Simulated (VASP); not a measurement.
# Ga₆CAs₆O: adsorption on a surface

Ga₆CAs₆O, slab, 14 atoms in the cell. PBE with D3(BJ); PAW potentials As, Ga_d, C, O (PBE set).

Crystal: GaAs, F-43m; Vacuum (Å): 16; k-point spacing in the plane (1/Å): 0.3; Face: (1 1 0); Atomic planes: 6; Dipole correction: yes; Starting cell: bulk cell relaxed first with the same functional; Adsorbate: CO; Site: top of Ga; Surface cell: 1, 1; Vacuum around the gas molecule (Å): 13.

## Input

INCAR.step1:
```
  PREC = Accurate
  ENCUT = 725
  EDIFF = 1E-6
  ISMEAR = 0
  SIGMA = 0.01
  LREAL = False
  LASPH = True
  ALGO = Normal
  NELM = 120
  LWAVE = False
  LCHARG = False
  GGA = PE
  IVDW = 12
  IBRION = 2
  NSW = 40
  EDIFFG = -0.01
  ISYM = 0
```

INCAR.step2:
```
  PREC = Accurate
  ENCUT = 725
  EDIFF = 1E-7
  ISMEAR = 0
  SIGMA = 0.05
  LREAL = Auto
  LASPH = True
  ALGO = Normal
  NELM = 120
  LWAVE = False
  LCHARG = False
  GGA = PE
  IVDW = 12
  KPAR = 4
  LVHAR = True
  LVACPOTAV = True
  LDIPOL = True
  IDIPOL = 3
  DIPOL = 0.5 0.5 0.5
  AMIN = 0.01
```

KPOINTS.step1:
```
Automatic mesh
0
Gamma
  1 1 1
  0 0 0
```

KPOINTS.step2:
```
Automatic mesh
0
Gamma
  6 4 1
  0 0 0
```

POSCAR.step1:
```
CO
1.0
   14.1400000000      0.0000000000      0.0000000000
    0.0000000000     14.4400000000      0.0000000000
    0.0000000000      0.0000000000     14.7400000000
C O
1 1
Direct
    0.5000000000      0.5000000000      0.4613297151
    0.5000000000      0.5000000000      0.5386702849
```

POSCAR.step2:
```
GaAs
1.0
    4.0144068370      0.0000000000      0.0000000000
    0.0000000000      5.6772285938      0.0000000000
    0.0000000000      0.0000000000     26.0360170946
As Ga
6 6
Direct
    0.7500000000      0.0000000000      0.3072666595
    0.2500000000      0.5000000000      0.3843599958
    0.7500000000      0.0000000000      0.4614533319
    0.2500000000      0.5000000000      0.5385466681
    0.7500000000      0.0000000000      0.6156400042
    0.2500000000      0.5000000000      0.6927333405
    0.2500000000      0.2500000000      0.3072666595
    0.7500000000      0.7500000000      0.3843599958
    0.2500000000      0.2500000000      0.4614533319
    0.7500000000      0.7500000000      0.5385466681
    0.2500000000      0.2500000000      0.6156400042
    0.7500000000      0.7500000000      0.6927333405
```

POSCAR.step3:
```
Ga6As6CO
1.0
    4.0144068370      0.0000000000      0.0000000000
    0.0000000000      5.6772285938      0.0000000000
    0.0000000000      0.0000000000     29.1464170948
As Ga C O
6 6 1 1
Direct
    0.7500000000      0.0000000000      0.2744762752
    0.2500000000      0.5000000000      0.3433424900
    0.7500000000      0.0000000000      0.4122087047
    0.2500000000      0.5000000000      0.4810749195
    0.7500000000      0.0000000000      0.5499411342
    0.2500000000      0.5000000000      0.6188073490
    0.2500000000      0.2500000000      0.2744762752
    0.7500000000      0.7500000000      0.3433424900
    0.2500000000      0.2500000000      0.4122087047
    0.7500000000      0.7500000000      0.4810749195
    0.2500000000      0.2500000000      0.5499411342
    0.7500000000      0.7500000000      0.6188073490
    0.7500000000      0.7500000000      0.6853815696
    0.7500000000      0.7500000000      0.7255237248
```

Commands (each step's output is kept before the next begins):
```
cat potpaw_PBE.64/C/POTCAR potpaw_PBE.64/O/POTCAR > POTCAR
cp INCAR.step1 INCAR
cp KPOINTS.step1 KPOINTS
cp POSCAR.step1 POSCAR
mpirun -np 4 vasp_gam > vasp.out
cat potpaw_PBE.64/As/POTCAR potpaw_PBE.64/Ga_d/POTCAR > POTCAR
rm WAVECAR CHG
cp INCAR.step2 INCAR
cp KPOINTS.step2 KPOINTS
cp POSCAR.step2 POSCAR
mpirun -np 4 vasp_std > vasp.out
cat potpaw_PBE.64/As/POTCAR potpaw_PBE.64/Ga_d/POTCAR potpaw_PBE.64/C/POTCAR potpaw_PBE.64/O/POTCAR > POTCAR
rm WAVECAR CHG
cp POSCAR.step3 POSCAR
mpirun -np 4 vasp_std > vasp.out
```

## Result

- Adsorption energy (eV per adsorbate): -0.32
- Height over the top plane (Å): 1.94
- Shortest bond to the surface (Å): 1.94
- Moved sideways (Å): 0.00

Limits: CO on the (110) face, one per 1×1 surface cell, energies counted from the clean slab and a CO molecule, negative if the adsorbate binds; the slab and the adsorbate keep their starting positions, so the energy isn't that of the relaxed adsorbate, and a positive one only means uphill from that reference.

VASP 6.6.1 took 1971 s on 4 cores (Intel Xeon Platinum 8259CL @ 2.50GHz (Skylake/Cascade Lake)), a shared host.
